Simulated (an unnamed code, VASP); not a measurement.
# Cross-check of LiPd (P-6m2) between VASP and the unnamed code

Wanted: the spread between two codes on one cell, functional and k mesh. The cell is taken from a series of runs on this material, whose earlier steps may have relaxed, scaled, displaced or heated it; both programs get it as it stands.

Main program and level: unnamed code; plane waves, with VASP 6.6.1 beside it; LDA.

## 1. The structure

The structure is hexagonal, space group P-6m2 (No. 187). The conventional cell has a = 2.776 Å, b = 2.776 Å, c = 4.106 Å, α = 90.00°, β = 90.00°, γ = 120.00°. Li has 6 Pd at 2.60 Å and 6 Li at 2.78 Å nearest. Nearest to Pd lie 6 Li at 2.60 Å and 6 Pd at 2.78 Å. Farther neighbours are not listed.

## 2. VASP: relaxation of cell and atoms, LDA

The relaxed volume is the usual yardstick between codes: in a stiff, nearly cubic crystal its relative difference is about their pressure difference at one cell divided by the bulk modulus.

Lines of VASP's logs that name or quote its potential files are left out.

Contents of INCAR:

```
SYSTEM = LiPd
  ALGO = Normal
  EDIFF = 1E-6
  EDIFFG = -0.01
  ENCUT = 600
  GGA = CA
  IBRION = 2
  ISIF = 3
  ISMEAR = -1
  LASPH = .True.
  LCHARG = .False.
  LREAL = .False.
  LWAVE = .False.
  NELM = 80
  NSW = 80
  PREC = Accurate
  SIGMA = 0.05
```

Contents of POSCAR:

```
LiPd
1.0
    2.7762261000      0.0000000000      0.0000000000
   -1.3881131000      2.4042824000      0.0000000000
    0.0000000000      0.0000000000      4.1062168000
Li Pd
1 1
Direct
    0.0000000000      0.0000000000      0.0000000000
    0.3333333300      0.6666666700      0.5000000000
```

Contents of KPOINTS:

```
k-points
0
Gamma
  16 16 10
  0 0 0
```

Potentials, in the order of the species: Li_sv and Pd (LDA family, release 64).

The run is started by

```sh
> mpirun -np 1 vasp_std > vasp.out
```

Numbers of over 12 decimals in the logs are rounded to 6 here.

The program printed:

```text
[banner, memory and clock lines left out]
POSCAR found type information on POSCAR LiPd
 POSCAR found :  2 types and       2 ions
 LDA part: xc-table for (Slater(with rela. corr.)+CA(PZ))
 , standard interpolation
 POSCAR, INCAR and KPOINTS ok, starting setup
 FFT: planning ... GRIDC
 FFT: planning ... GRID_SOFT
 FFT: planning ... GRID
 WAVECAR not read
 entering main loop
N       E                     dE             d eps       ncg     rms          rms(c)
DAV:   1     0.550294281428E+02    0.55029E+02   -0.62991E+03  3600   0.135E+03
DAV:   2    -0.819171677347E+01   -0.63221E+02   -0.60209E+02  3810   0.236E+02
DAV:   3    -0.982262190987E+01   -0.16309E+01   -0.16152E+01  4640   0.370E+01
DAV:   4    -0.986985768131E+01   -0.47236E-01   -0.47187E-01  4478   0.672E+00
DAV:   5    -0.987128368874E+01   -0.14260E-02   -0.14259E-02  4898   0.963E-01    0.628E+00
DAV:   6    -0.954425025374E+01    0.32703E+00   -0.61815E+00  3910   0.187E+01    0.286E+00
DAV:   7    -0.940593089480E+01    0.13832E+00   -0.75707E-01  3834   0.721E+00    0.109E+00
DAV:   8    -0.939480389160E+01    0.11127E-01   -0.15248E-02  4112   0.859E-01    0.321E-01
DAV:   9    -0.939397662374E+01    0.82727E-03   -0.46207E-03  4498   0.603E-01    0.797E-02
DAV:  10    -0.939398207313E+01   -0.54494E-05   -0.95683E-05  4060   0.986E-02    0.143E-02
DAV:  11    -0.939398267054E+01   -0.59741E-06   -0.10181E-05  4432   0.290E-02    0.370E-03
DAV:  12    -0.939398252337E+01    0.14717E-06   -0.61276E-07  2278   0.696E-03
   1 F= -.93939825E+01 E0= -.93912172E+01  d E =-.939398E+01
       N       E                     dE             d eps       ncg     rms          rms(c)
DAV:   1    -0.103468675431E+02   -0.95288E+00   -0.15168E+01  3658   0.419E+01    0.728E+00
DAV:   2    -0.967572618289E+01    0.67114E+00   -0.11970E+01  3878   0.279E+01    0.359E+00
DAV:   3    -0.943658790218E+01    0.23914E+00   -0.11319E+00  3812   0.912E+00    0.905E-01
DAV:   4    -0.942265534118E+01    0.13933E-01   -0.38165E-02  4082   0.141E+00    0.331E-01
DAV:   5    -0.942214331297E+01    0.51203E-03   -0.98261E-03  4958   0.869E-01    0.119E-01
DAV:   6    -0.942229920179E+01   -0.15589E-03   -0.58092E-04  4262   0.244E-01    0.264E-02
DAV:   7    -0.942231344122E+01   -0.14239E-04   -0.44851E-05  4500   0.516E-02    0.855E-03
DAV:   8    -0.942231449849E+01   -0.10573E-05   -0.43214E-06  3952   0.197E-02    0.208E-03
DAV:   9    -0.942231452722E+01   -0.28729E-07   -0.19351E-07  2008   0.463E-03
   2 F= -.94223145E+01 E0= -.94194087E+01  d E =-.283320E-01
       N       E                     dE             d eps       ncg     rms          rms(c)
DAV:   1    -0.945061198258E+01   -0.28297E-01   -0.44478E-01  3666   0.738E+00    0.116E+00
DAV:   2    -0.942953924394E+01    0.21073E-01   -0.29985E-01  3882   0.459E+00    0.603E-01
DAV:   3    -0.942406710945E+01    0.54721E-02   -0.29754E-02  3842   0.142E+00    0.183E-01
DAV:   4    -0.942377220211E+01    0.29491E-03   -0.84247E-04  4216   0.252E-01    0.420E-02
DAV:   5    -0.942378553634E+01   -0.13334E-04   -0.11942E-04  5050   0.937E-02    0.121E-02
DAV:   6    -0.942378740530E+01   -0.18690E-05   -0.57300E-06  4036   0.191E-02    0.477E-03
DAV:   7    -0.942378786900E+01   -0.46370E-06   -0.36182E-07  2076   0.582E-03
   3 F= -.94237879E+01 E0= -.94209186E+01  d E =-.298053E-01
[... lines that VASP prints between these steps are left out, but for these:]
 reached required accuracy - stopping structural energy minimisation
```

From OUTCAR (step 2):

```text
 ion  position               nearest neighbor table
   1  0.000  0.000  0.000-   2 2.60   2 2.60   2 2.60   2 2.60   2 2.60   2 2.60
   2  0.333  0.667  0.500-   1 2.60   1 2.60   1 2.60   1 2.60   1 2.60   1 2.60

----------------------------------------------------------------------------------------

  volume of cell :      27.4083

  direct lattice vectors                    reciprocal lattice vectors
     2.776226100  0.000000000  0.000000000     0.360201210  0.207962267  0.000000000
    -1.388113100  2.404282400  0.000000000     0.000000000  0.415924519  0.000000000
     0.000000000  0.000000000  4.106216800     0.000000000  0.000000000  0.243533171

 Following reciprocal coordinates:
            Coordinates               Weight
  0.000000  0.000000  0.000000      1.000000
  0.062500 -0.000000  0.000000      6.000000
  0.125000 -0.000000  0.000000      6.000000
  0.187500 -0.000000  0.000000      6.000000
  0.250000 -0.000000  0.000000      6.000000
  0.312500  0.000000  0.000000      6.000000
  0.375000 -0.000000  0.000000      6.000000
  0.437500 -0.000000  0.000000      6.000000
  0.500000 -0.000000  0.000000      3.000000
  0.062500  0.062500  0.000000      6.000000
  0.125000  0.062500  0.000000     12.000000
  0.187500  0.062500  0.000000     12.000000
  0.250000  0.062500  0.000000     12.000000
  0.312500  0.062500  0.000000     12.000000
  0.375000  0.062500  0.000000     12.000000
  0.437500  0.062500  0.000000     12.000000
  0.125000  0.125000  0.000000      6.000000
  0.187500  0.125000  0.000000     12.000000
  0.250000  0.125000  0.000000     12.000000
  0.312500  0.125000  0.000000     12.000000
  0.375000  0.125000  0.000000     12.000000
  0.437500  0.125000  0.000000      6.000000
  0.187500  0.187500  0.000000      6.000000
  0.250000  0.187500  0.000000     12.000000
 [... further k-points ...]
   k-points           NKPTS =    180   k-points in BZ     NKDIM =    180   number of bands    NBANDS=     10
[...]
8      12.2696      0.00000
      9      13.4998      0.00000
     10      16.9990      0.00000

 k-point     7 :       0.3750   -0.0000    0.0000
  band No.  band energies     occupation
      1     -37.8288      2.00000
      2       1.8393      2.00000
      3       2.9067      2.00000
      4       3.3832      2.00000
      5       5.1445      2.00000
      6       5.7756      2.00000
      7       6.2514      1.99962
      8      12.3405      0.00000
      9      13.4020      0.00000
     10      16.7454      0.00000

 k-point     8 :       0.4375   -0.0000    0.0000
  band No.  band energies     occupation
      1     -37.8230      2.00000
      2       1.7176      2.00000
      3       2.7192      2.00000
      4       3.5698      2.00000
      5       5.0889      2.00000
      6       6.6269      1.48045
      7       6.8910      0.02854
      8      11.1545      0.00000
      9      14.3724      0.00000
     10      16.8119      0.00000

 k-point     9 :       0.5000   -0.0000    0.0000
  band No.  band energies     occupation
      1     -37.8209      2.00000
      2       1.6716      2.00000
      3       2.6563      2.00000
      4       3.6381      2.00000
      5       5.0695      2.00000
      6       6.7656      0.30221
      7       7.4830      0.00000
      8      10.5400      0.00000
      9      14.8089      0.00000
     10      16.8903      0.00000

 [... further k-points ...]

------------------------ aborting loop because EDIFF is reached ----------------------------------------

  FORCE on cell =-STRESS in cart. coord.  units (eV):
  Direction    XX          YY          ZZ          XY          YZ          ZX
  --------------------------------------------------------------------------------------
  augment    89.69589    89.69589    90.77464    -0.00001    -0.00000     0.00000
  -------------------------------------------------------------------------------------
  Total       -0.0011209     -0.0011209      0.0144494      0.0000000      0.0000000     -0.0000000
  in kB       -0.0693377     -0.0693377      0.8937958      0.0000000      0.0000000     -0.0000000
  external PRESSURE =       0.2517068 kB  Pullay stress =       0.0000000 kB

 VOLUME and BASIS-vectors are now :
 -----------------------------------------------------------------------------
  energy-cutoff  :      600.00
  volume of cell :       25.90
      direct lattice vectors                 reciprocal lattice vectors
     2.713339797  0.000000001  0.000000000     0.368549490  0.212782149 -0.000000000
    -1.356669946  2.349821259  0.000000000    -0.000000000  0.425564283 -0.000000000
     0.000000000  0.000000000  4.062417302    -0.000000000 -0.000000000  0.246158857

 POSITION                                       TOTAL-FORCE (eV/Angst)
 -----------------------------------------------------------------------------------
     -0.00000      0.00000      0.00000        -0.000000     -0.000000      0.000000
     -0.00000      1.56655      2.03121         0.000000      0.000000      0.000000
 -----------------------------------------------------------------------------------
    total drift:                                0.000003     -0.000002     -0.000000

  FREE ENERGIE OF THE ION-ELECTRON SYSTEM (eV)
  ---------------------------------------------------
  free  energy   TOTEN  =        -9.4237878690 eV

  energy  without entropy=       -9.4180494104  energy(sigma->0) =       -9.42091864

 reached required accuracy - stopping structural energy minimisation

[... 15 further parts left out ...]
```

CONTCAR:

```
LiPd
   1.00000000000000
     2.7133397973451863    0.0000000013077978    0.0000000000000000
    -1.3566699464074208    2.3498212588890866    0.0000000000000000
     0.0000000000000000    0.0000000000000000    4.0624173018446248
  Li              Pd
     1     1
Direct
     0.0000000000000000    0.0000000000000000    0.0000000000000000
     0.3333333300000021    0.6666666699999979    0.5000000000000000
```

## 3. The unnamed code: relaxation of cell and atoms, LDA

The unnamed code runs on its default PAW (the set named soft_2) files.

The same cell, functional (in two slightly different forms), mesh and smearing now go to the unnamed code.

Contents of input.yaml:

```yaml
crystal:
  lattice:
    - [2.7762261, 0.0, 0.0]
    - [-1.3881131, 2.4042824, 0.0]
    - [0.0, 0.0, 4.1062168]
  atoms:
    - { symbol: Li, position: [0.0, 0.0, 0.0] }
    - { symbol: Pd, position: [0.33333333, 0.66666667, 0.5] }
basis:
  ecutwfc: 420
  xc_grid: 2
hamiltonian:
  xc: lda
kpoints:
  mp_grid: { grid: [16, 16, 10] }
scf:
  occupations: { method: fermi_dirac, width: 0.05 }
  max_iter: 150
output:
  forces: true
  stress: true
relax:
  f_tol: 0.01
  max_steps: 60
  cell: {}
checkpoint:
  write: "../lda.run"
  compress: false
  write_wavefunctions: false
  write_every: 100000
```

The run is started by

```sh
> dft run input.yaml --threads 1 --pin off --max-ram 2355MiB --backend cpu --events-out ev --progress --plain --runs-dir out
```

The program printed:

```text
Engine: dft, x86_64-unknown-linux-gnu
Pseudopotentials: kind: paw
Pseudopotential: Li, paw, valence charge 3, recommended cutoff 420 eV (normal), Li.paw
Pseudopotential: Pd, paw, valence charge 18, recommended cutoff 420 eV (normal), Pd.paw
Functional definition: SPW92
  exchange = slater_x
  correlation = pw_c
Crystal: 2 atoms, lattice volume = 27.408 Å³
Basis set: ecut = 420 eV, 553 PW (Γ), exchange–correlation on 40×40×60 points (8 copies of the dense FFT grid, shifted against one another)
Bands: 15, of which v1, the nominal top of the filled ones, is band 11 counted from 1 (10 counted from 0)
Symmetry: 12 space group operations
Space group: P-6m2 (ITA 187), of the structure as read, at distance tolerance 3.0e-5 Å
k-points: 180 of 2560 (time reversal used)
Non-local potential: Li, projectors of the file, l = 0: 3, l = 1: 2, l = 2: 1
Non-local potential: Pd, projectors of the file, l = 0: 2, l = 1: 2, l = 2: 2, l = 3: 1
PAW form: soft (Blöchl's): semilocal exchange-correlation on the pseudo side does not see the compensation charge
PAW frozen core: Pd, regenerated for the run's functional, and the local potential with it (the file was generated under x = pbe(κ = 0.804, μ = 0.219515), c = pbe(β = 0.066725))
PAW one-centre angular grid: Li, 110 points (default); XC on 64 Gauss nodes
PAW one-centre angular grid: Pd, 590 points (default); XC on 64 Gauss nodes
Initial density: superposition of atomic densities (neutral atoms: chi_scale 0, normalization atom), corrected by the library's trained network
Initial wavefunctions: pseudopotential atomic-orbital guess
Functional: x = slater, c = lda
SCF iter   1: F=—  HF=-7047.086043 eV  |F-HF|=—  |Δ(HF+E_count)|=         —  Δρ=1.03e-2  dr2=2.15e-2  ethr=1.77e-3  ⟨swp⟩=5.8  Hψ=14510  notcnv=0
preconditioner: auto → none  [metal: Δε(μ)=0.051 eV  Ē_g=10.251 eV  σ=0.050 eV  W_gap=0.25  n_scr=2 (ndim 8)  ℏωp=23.5 eV  f_vac=0.000  D(μ)=0.69/eV (n_scr^D=2)  sad-step TF]
SCF iter   2: F=—  HF=-7047.078162 eV  |F-HF|=—  |Δ(HF+E_count)|=   7.88e-3  Δρ=4.80e-3  dr2=4.39e-3  ethr=1.02e-4  ⟨swp⟩=2.1  Hψ=5758  notcnv=0  defer=34
SCF iter   3: F=—  HF=-7047.076394 eV  |F-HF|=—  |Δ(HF+E_count)|=   1.77e-3  Δρ=4.13e-4  dr2=2.52e-5  ethr=2.09e-5  ⟨swp⟩=2.0  Hψ=4252  notcnv=0  defer=34
SCF iter   4: F=—  HF=-7047.076391 eV  |F-HF|=—  |Δ(HF+E_count)|=   2.69e-6  Δρ=5.20e-5  dr2=3.98e-7  ethr=1.20e-7  ⟨swp⟩=2.2  Hψ=4272  notcnv=0  defer=34
iter 5 did not close the SCF: its close was put off for the readings that it lacked (scf_convergence_deferred on its scf_iter line)
SCF iter   5: F=-7047.076391 eV  HF=-7047.076391 eV  |F-HF|=1.27e-9  |Δ(HF+E_count)|=   2.53e-8  Δρ=7.34e-6  dr2=8.30e-9  ethr=1.90e-9  ⟨swp⟩=2.8  Hψ=4567  notcnv=0  defer=34
SCF iter   6: F=-7047.076391 eV  HF=-7047.076391 eV  |F-HF|=3.00e-10  |Δ(HF+E_count)|=   4.39e-9  Δρ=1.49e-6  dr2=4.78e-10  ethr=3.95e-11  ⟨swp⟩=2.0  Hψ=7949  notcnv=0
SCF 1 converged in 6 iterations: F = -7047.076391 eV  dr2 = 4.78e-10
  greatest PAW one-centre occupation: 1.000 electrons in one spin orbital (limit 2), on the Li atom at site 0 (counted from 0), in its partial waves of l = 0
relax step   1: F+E_penalty+E_count = -7047.07639122 eV  Δ(F+E_penalty+E_count) = +0.000e0 eV  max|allowed force component| = 2.082e-17 eV/Å  Δτ_max = 0.0000 Å  P = -5.521 GPa  Ω = 27.408 Å³  (6 SCF iters, dr2 threshold 1.00e-7 eV, accepted)
[...]
relax step   3: F+E_penalty+E_count = -7047.10683020 eV  Δ(F+E_penalty+E_count) = -6.935e-3 eV  max|allowed force component| = 1.388e-17 eV/Å  Δτ_max = 0.0000 Å  P = -0.467 GPa  Ω = 26.020 Å³  energy of the carried Pulay correction = +1.555e-4 eV  (6 SCF iters, dr2 threshold 2.00e-7 eV, accepted)
[...]
relax step   4: F+E_penalty+E_count = -7047.10700646 eV  Δ(F+E_penalty+E_count) = -1.763e-4 eV  max|allowed force component| = 2.197e-17 eV/Å  Δτ_max = 0.0000 Å  P = -0.067 GPa  Ω = 25.922 Å³  energy of the carried Pulay correction = +1.666e-4 eV  (6 SCF iters, dr2 threshold 2.00e-7 eV, accepted)
[...]
relax step   5: F+E_penalty+E_count = -7047.10701674 eV  Δ(F+E_penalty+E_count) = -1.028e-5 eV  max|allowed force component| = 1.156e-17 eV/Å  Δτ_max = 0.0000 Å  P = -0.001 GPa  Ω = 25.900 Å³  energy of the carried Pulay correction = +1.689e-4 eV  (6 SCF iters, dr2 threshold 3.68e-8 eV, accepted)
[...]
relax step   6: F+E_penalty+E_count = -7047.10683272 eV  Δ(F+E_penalty+E_count) = +1.840e-4 eV  max|allowed force component| = 1.619e-17 eV/Å  Δτ_max = 0.0000 Å  P = +0.005 GPa  Ω = 25.900 Å³  stress off target by 6.85e-3 GPa  SCF on the basis re-selected at this cell (its energy is not comparable with the rows above)  (6 SCF iters)
basis re-selected at this cell: Δ(F+E_penalty+E_count) = +1.840e-4 eV, ΔP = +0.006 GPa vs the last step (what re-selecting the basis moved, of the pressure what is left beyond the Pulay correction that the steps carried, after the strain that the cell walked since its last selection, with what the two solves' SCF thresholds leave and, on support functions, any second-order correction that the steps lacked; it is no m [...]
SCF converged after 6 iterations
Free energy (F): -7047.106833 eV
Harris-Foulkes:  -7047.106833 eV  (|F-HF|=1.82e-12)
Internal energy: -7047.101074 eV  (E = F + TS)
E sigma→0 (E₀):  -7047.103953 eV
Entropy (-TS):   -0.005759 eV (-2.879 meV/atom)
Fermi energy:    12.524605 eV
--- Per-component energies (eV) ---
  E_band       = -323.693616
  E_kinetic    = 539.138892
  E_local      = -2650.392506  (includes V_loc(G=0)·N_el)
  E_nonlocal   = 189.408584
  E_hartree    = 1084.558185
  E_xc         = -179.454132
  E_vxc        = -226.679256  (∫ρ·V_xc dr)
  E_paw        = -3641.711432  (= ΣΔE_a)
  E_vpaw       = -344.285918  (= ΣTr[D̂ρ^β])
  E_aug_tail   = 0.000219  (compensation charges beyond the density's cutoff)
  E_ewald      = -2389.329619
  E_core_change = 0.680734  (= ΣΔE_core)
  E_smearing   = -0.005759  (= −TS)
  E_closure    = 0.000000  (closes the sum)
  Σ components = -7047.106833   (vs F -7047.106833, Δ=0.00e0)
--- Forces (eV/Å), atoms counted from 1 ---
  atom   1  Li     0.00000000    -0.00000000     0.00000000
  atom   2  Pd    -0.00000000     0.00000000     0.00000000
  max |Σ_I F_I| component: 6.94e-18 eV/Å
--- Stress (GPa, compression-positive) ---
        0.006851       0.000000       0.000000
        0.000000       0.006851       0.000000
        0.000000       0.000000       0.002144
  P = ⅓ Tr σ = 0.0053 GPa (0.053 kbar)
--- Relaxed structure (5 steps of the walk, 5 accepted, 1 SCFs on fresh bases) ---
  F+E_penalty+E_count = -7047.10683272 eV   max|allowed force component| = 1.619e-17 eV/Å   (the final SCF, on the basis selected at the relaxed cell)
  cell:  # Å, volume = 25.9004 Å³
    - [2.712339, 2.8203210030742877e-8, 0.0]
    - [-1.356170, 2.348955, 0.0]
    - [0.0, 0.0, 4.065248]
  atoms:
    - { symbol: Li, position: [-1.8503717008154225e-17, -9.251858607474687e-18, 0.0] }
    - { symbol: Pd, position: [0.333333, 0.666667, 0.500000] }
```

The job ended after 22 s (1 thread of Intel Xeon Platinum 8488C (Sapphire Rapids), shared host; peak memory 0.44 GiB).

## 4. Differences

Known differences besides the potentials themselves: the two LDA forms differ slightly; the data sets hold 21 valence electrons in the unnamed code (on its default PAW (the set named soft_2) files) and 13 in VASP; the cutoff is 420 eV in the unnamed code and 600 eV in VASP; VASP's log shows a relativistic correction to its local exchange, the unnamed code's none; the unnamed code adds a Pulay correction to the stress that steers its cell, VASP none. Total energies have different zeros and are not compared.

Both answers:

| quantity | unnamed code | VASP | difference |
| --- | --- | --- | --- |
| volume (Å³) | 25.90 | 25.90 | +0.00 % |
| edge a after relaxation, in the typed setting (Å) | 2.712 | 2.713 | -0.04 % |
| edge c after relaxation, in the typed setting (Å) | 4.065 | 4.062 | +0.07 % |

## 5. Outcome

```json
{"difference in edge c after relaxation, in the typed setting (relaxation of cell and atoms, LDA)": "0.069 %"}
```

The difference in edge c after relaxation, in the typed setting is 0.069 % (relaxation of cell and atoms, LDA), within the 1.2 % picked in this series as the mark of a large difference, as far as the stopping tolerances let one tell. The data sets hold unlike numbers of valence electrons (21 in the unnamed code and 13 in VASP), so part of the differences may come from the potentials. How closely two codes agree says nothing of how well the functional describes the real material.

[Lines on the potential files, build, host, timing and source positions are cut from VASP's logs without a mark.]

[Logs are printed without paths, hosts, clocks, repeated set-up lines and the standing remarks that a program may print on its own settings, such as how far it seeks lower states.]

[Hosts, paths, dates, database ids (printed as entryN), source tags and the programs' standing remarks are cut or masked in the printed files.]

[VASP runs that did not converge can be left out without a line of their own.]
